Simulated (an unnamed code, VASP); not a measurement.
# Cross-check of SrCuSe2 between VASP and the unnamed code

Wanted: the spread between two codes on one cell, functional and k mesh. The cell is invented: As first built, before any earlier steps moved the atoms: it takes the BaCuS2 structure with some of its atoms replaced by other elements, volume scaled by an estimate. It may not be a known or stable phase. The cell comes out of the VASP series on this material, whose earlier steps may have relaxed, scaled or displaced it; both programs get it as it stands.

Main program and level: unnamed code; plane waves, with VASP 6.6.1 beside it; relaxation of cell and atoms at RPBE with D3(BJ).

## (1) The starting structure

Symmetry: I-4m2, No. 119, tetragonal system. The conventional cell has a = 3.808 Å, b = 3.808 Å, c = 10.311 Å, α = 90.00°, β = 90.00°, γ = 90.00°. Nearest to Sr lie 10 Se at 3.02 to 3.79 Å and 4 Cu at 3.20 Å and 4 Sr at 3.81 Å. Nearest to Se lie 2 Cu at 2.26 Å and 1 Se at 2.73 Å and 5 Sr at 3.02 to 3.79 Å. Nearest to Cu lie 4 Se at 2.26 Å. As first built, before any earlier steps moved the atoms: sites of the BaCuS2 structure (space group 119) filled with other elements, volume scaled by an estimate. Farther neighbours and most contacts between anions are not listed.

Coordinates:

```xyz
4
Lattice="-1.9041 1.9041 5.1555 1.9041 -1.9041 5.1555 1.9041 1.9041 -5.1555" Properties=species:S:1:pos:R:3 pbc="T T T"
Sr    0.0000    0.0000    0.0000
Se    0.0000    0.0000    6.5215
Se    0.0000    0.0000    3.7896
Cu    0.0000    1.9041    2.5778
```

## (2) VASP: relaxation of cell and atoms, RPBE with D3(BJ)

The relaxed volume is the usual yardstick between codes: its relative difference is about their pressure difference at one cell divided by the bulk modulus.

Lines of VASP's logs that name or quote its potential files are left out.

Input file INCAR:

```
SYSTEM = SrCuSe2
PREC = Accurate
ENCUT = 400
EDIFF = 1E-06
NELM = 100
ISMEAR = 0
SIGMA = 0.05
LREAL = .FALSE.
ALGO = Normal
GGA = RP
IVDW = 12
NBANDS = 22
LORBIT = 11
LWAVE = .FALSE.
LCHARG = .FALSE.
KPAR = 2
IBRION = 2
NSW = 60
ISIF = 3
EDIFFG = -0.01
```

Input file POSCAR:

```
SrCuSe2
1.0
   -1.9041335917      1.9041335917      5.1555134961
    1.9041335917     -1.9041335917      5.1555134961
    1.9041335917      1.9041335917     -5.1555134961
Sr Se Cu
1 2 1
Direct
    0.0000000000      0.0000000000      0.0000000000
    0.6324738489      0.6324738489      0.0000000000
    0.3675261511      0.3675261511      0.0000000000
    0.7500000000      0.2500000000      0.5000000000
```

Input file KPOINTS:

```
Automatic mesh
0
Gamma
10 10 10
0 0 0
```

Potentials, in the order of the species: Sr_sv, Se and Cu (PBE family, release 64).

Command:

```sh
$ mpirun -np 2 vasp_std
```

Numbers of over 12 decimals in the logs are rounded to 6 here.

The log of the run:

```text
[banner, memory and clock lines left out]
running    2 mpi-ranks, on    1 nodes
 distrk:  each k-point on    1 cores,    2 groups
 distr:  one band on    1 cores,    1 groups

 POSCAR found type information on POSCAR SrSeCu
 POSCAR found :  3 types and       4 ions
|                                                                             |
|               ----> ADVICE to this user running VASP <----                  |
|                                                                             |
|     You enforced a specific xc type in the INCAR file but a different       |
|     [... a line on the potential file left out ...]
|     I HOPE YOU KNOW WHAT YOU ARE DOING!                                     |
|                                                                             |

 LDA part: xc-table for (Slater+PW92), standard interpolation
 POSCAR, INCAR and KPOINTS ok, starting setup
 FFT: planning ... GRIDC
 FFT: planning ... GRID_SOFT
 FFT: planning ... GRID
 WAVECAR not read
 entering main loop
       N       E                     dE             d eps       ncg     rms          rms(c)
DAV:   1     0.234749427862E+03    0.23475E+03   -0.12656E+04  4488   0.135E+03
DAV:   2     0.544204290042E+01   -0.22931E+03   -0.21691E+03  4718   0.329E+02
DAV:   3    -0.145301714708E+02   -0.19972E+02   -0.18941E+02  5904   0.968E+01
DAV:   4    -0.155070230003E+02   -0.97685E+00   -0.97076E+00  7180   0.190E+01
DAV:   5    -0.155455079804E+02   -0.38485E-01   -0.38454E-01  6274   0.322E+00    0.300E+01
DAV:   6    -0.177519985696E+02   -0.22065E+01   -0.56551E+01  5604   0.196E+02    0.174E+01
DAV:   7    -0.131621381325E+02    0.45899E+01   -0.18423E+01  5232   0.104E+02    0.892E+00
DAV:   8    -0.137232669106E+02   -0.56113E+00   -0.49525E+00  7254   0.533E+01    0.653E+00
DAV:   9    -0.133329274119E+02    0.39034E+00   -0.30563E+00  6338   0.537E+01    0.166E+00
DAV:  10    -0.133023124282E+02    0.30615E-01   -0.24709E-01  7114   0.131E+01    0.446E-01
DAV:  11    -0.133018089192E+02    0.50351E-03   -0.22068E-02  7258   0.173E+00    0.357E-01
DAV:  12    -0.133012545393E+02    0.55438E-03   -0.51176E-03  7262   0.232E+00    0.187E-01
DAV:  13    -0.133014249891E+02   -0.17045E-03   -0.13215E-03  7014   0.290E-01    0.204E-01
DAV:  14    -0.133012961538E+02    0.12884E-03   -0.14284E-04  7288   0.376E-01    0.136E-01
DAV:  15    -0.133012375880E+02    0.58566E-04   -0.11620E-04  7226   0.207E-01    0.762E-02
DAV:  16    -0.133012273998E+02    0.10188E-04   -0.43344E-05  7320   0.133E-01    0.291E-02
DAV:  17    -0.133012262417E+02    0.11581E-05   -0.47467E-06  5938   0.383E-02    0.110E-02
DAV:  18    -0.133012260918E+02    0.14991E-06   -0.13713E-06  4192   0.741E-03
   1 F= -.23151821E+02 E0= -.23150504E+02  d E =-.231518E+02
[... from here on, the cycles between the ionic steps are left out ...]
   2 F= -.23151721E+02 E0= -.23150399E+02  d E =0.998471E-04
   3 F= -.23152011E+02 E0= -.23150692E+02  d E =-.190727E-03
   4 F= -.23152008E+02 E0= -.23150689E+02  d E =-.187729E-03
   5 F= -.23152009E+02 E0= -.23150690E+02  d E =-.188103E-03
   6 F= -.23152010E+02 E0= -.23150691E+02  d E =-.189300E-03
   7 F= -.23152010E+02 E0= -.23150691E+02  d E =-.189779E-03
   8 F= -.23152081E+02 E0= -.23150744E+02  d E =-.710692E-04
 ZBRENT: can't locate minimum, use default step
 trial-energy change:   -0.000071  1 .order   -0.000072   -0.000079   -0.000065
 step:   3.5497(harm=  4.8286)  dis= 0.00150  next Energy=   -23.152226 (dE=-0.216E-03)
 bond charge predicted
       N       E                     dE             d eps       ncg     rms          rms(c)
DAV:   1    -0.132681240256E+02    0.16892E-03   -0.52094E-02  4834   0.167E+00    0.213E-01
DAV:   2    -0.132676975211E+02    0.42650E-03   -0.12882E-03  6544   0.536E-01    0.126E-01
DAV:   3    -0.132674708874E+02    0.22663E-03   -0.48341E-04  5770   0.564E-01    0.515E-02
DAV:   4    -0.132674296486E+02    0.41239E-04   -0.23542E-04  6304   0.523E-01    0.179E-02
DAV:   5    -0.132674296168E+02    0.31797E-07   -0.23802E-05  7022   0.104E-01    0.150E-02
DAV:   6    -0.132674298294E+02   -0.21264E-06   -0.12326E-06  3714   0.285E-02
   9 F= -.23152199E+02 E0= -.23150816E+02  d E =-.188845E-03
 curvature:  -2.29 expect dE=-0.102E-03 dE for cont linesearch -0.104E-04
 trial: gam= 0.14316 g(F)=  0.315E-05 g(S)=  0.415E-04 ort = 0.208E-04 (trialstep = 0.142E+01)
 search vector abs. value=  0.525E-04
 reached required accuracy - stopping structural energy minimisation
```

OUTCAR, selected parts (step 2):

```text
ion  position               nearest neighbor table
   1  0.000  0.000  0.000-   2 3.02   2 3.02   2 3.02   3 3.02   2 3.02   3 3.02   3 3.02   3 3.02
                             4 3.20   4 3.20   4 3.20   4 3.20   3 3.79   2 3.79
   2  0.632  0.632  0.000-   4 2.26   4 2.26   3 2.73   1 3.02   1 3.02   1 3.02   1 3.02   1 3.79

  LATTYP: Found a body centered tetragonal cell.
 ALAT       =     3.8082671834
 C/A-ratio  =     2.7075377056

 Subroutine GETGRP returns: Found  8 space group operations
 (whereof  8 operations were pure point group operations)

The static configuration has the point symmetry D_2d.

 Found    102 irreducible k-points:

   k-points           NKPTS =    102   k-points in BZ     NKDIM =    102   number of bands    NBANDS=     22

   dimension x,y,z NGX =    40 NGY =   40 NGZ =   40
   dimension x,y,z NGXF=    80 NGYF=   80 NGZF=   80

   ENCUT  =  400.0 eV  29.40 Ry    5.42 a.u.   9.49  9.49  9.49*2*pi/ulx,y,z

   NELECT =      33.0000    total number of electrons

 k-points in reciprocal lattice and weights: Automatic mesh
   0.00000000  0.00000000  0.00000000       0.001
   0.10000000  0.00000000  0.00000000       0.008
   0.20000000  0.00000000  0.00000000       0.008
   0.30000000  0.00000000  0.00000000       0.008
   0.40000000  0.00000000 -0.00000000       0.008
   0.50000000  0.00000000 -0.00000000       0.004
   0.10000000  0.10000000  0.00000000       0.008
   0.20000000  0.10000000 -0.00000000       0.016
   0.30000000  0.10000000  0.00000000       0.016
[...]
-0.40000000 -0.40000000  0.40000000       0.002
   0.50000000  0.50000000  0.50000000       0.001

 Edisp (eV)   -9.88379

 average (electrostatic) potential at core
       1 -34.7468       2 -52.5791       3 -52.5791       4 -66.0894

 E-fermi :   5.9755

 k-point     1 :       0.0000    0.0000    0.0000
  band No.  band energies     occupation
    ...
     12       2.7305      2.00000
     13       3.4052      2.00000
     14       3.4052      2.00000
     15       5.4734      2.00000
     16       5.4734      2.00000
     17       6.7126      0.00000
     18       7.7601      0.00000
     19       9.2113      0.00000
     20      10.7748      0.00000
     21      11.1603      0.00000
    ...

 k-point     2 :       0.1000    0.0000    0.0000
  band No.  band energies     occupation
    ...
     12       2.6963      2.00000
     13       3.2307      2.00000
     14       3.5528      2.00000
     15       4.9722      2.00000
     16       5.3649      2.00000
     17       7.1528      0.00000
     18       7.6131      0.00000
     19       9.6895      0.00000
     20      11.0500      0.00000
     21      11.3435      0.00000
    ...

 k-point     3 :       0.2000    0.0000    0.0000
  band No.  band energies     occupation
    ...
     12       2.5266      2.00000
     13       2.9092      2.00000
     14       3.8634      2.00000
     15       4.3458      2.00000
     16       5.1479      2.00000
     17       7.1862      0.00000
     18       7.9654      0.00000
     19      10.4009      0.00000
     20      10.8348      0.00000
     21      11.6776      0.00000
    ...

 Edisp (eV)   -9.88477

  Total       0.03900     0.03900     0.01992     0.00000     0.00000     0.00000
  in kB       0.83809     0.83809     0.42806     0.00000     0.00000     0.00000
  external pressure =        0.70 kB  Pullay stress =        0.00 kB

  energy-cutoff  :      400.00
  volume of cell :       74.56
      direct lattice vectors                 reciprocal lattice vectors
    -1.905542690  1.905542690  5.133745254     0.000000000  0.262392442  0.097394782
     1.905542690 -1.905542690  5.133745254     0.262392442  0.000000000  0.097394782
     1.905542690  1.905542690 -5.133745254     0.262392442  0.262392442  0.000000000

 POSITION                                       TOTAL-FORCE (eV/Angst)
 -----------------------------------------------------------------------------------
      0.00000      0.00000     -0.00000        -0.000000     -0.000000     -0.000000
      0.00000      0.00000      6.49562         0.000000      0.000000      0.005718
      0.00000      0.00000      3.77187        -0.000000     -0.000000     -0.005718
      0.00000      1.90554      2.56687        -0.000000     -0.000000      0.000000
 -----------------------------------------------------------------------------------
    total drift:                                0.000001     -0.000001     -0.000000

  FREE ENERGIE OF THE ION-ELECTRON SYSTEM (eV)
  ---------------------------------------------------
  free  energy   TOTEN  =       -23.1521991360 eV

  energy  without entropy=      -23.1494331521  energy(sigma->0) =      -23.15081614

 reached required accuracy - stopping structural energy minimisation

 total charge
# of ion       s       p       d       tot
------------------------------------------
    1        2.016   5.826   0.320   8.161
    2        1.456   2.466   0.067   3.989
    3        1.456   2.466   0.067   3.989
    4        0.471   0.549   9.218  10.238
--------------------------------------------------
tot          5.399  11.307   9.672  26.378

[... 3 further parts left out ...]
```

CONTCAR:

```
SrCuSe2
   1.00000000000000
    -1.9055426901806625    1.9055426901806625    5.1337452536395860
     1.9055426901806625   -1.9055426901806625    5.1337452536395860
     1.9055426901806625    1.9055426901806625   -5.1337452536395860
  Sr              Se              Cu
     1     2     1
Direct
     0.0000000000000000    0.0000000000000000    0.0000000000000000
     0.6326392083274102    0.6326392083274102    0.0000000000000000
     0.3673607916725897    0.3673607916725897    0.0000000000000000
     0.7500000000000000    0.2500000000000000    0.5000000000000000
```

This run has no spin polarisation, although Cu can carry a moment. Its electron count is odd, so without a moment it is a metal by construction.

(Part 1 of 2 ends here.)

[Lines on the potential files, build, host, timing and source positions are cut from VASP's logs without a mark.]

[Logs are printed without paths, hosts, clocks, repeated set-up lines and the standing remarks that a program may print on its own settings, such as how far it seeks lower states.]

[Hosts, paths, dates, database ids (printed as entryN), source tags and the programs' standing remarks are cut or masked in the printed files.]
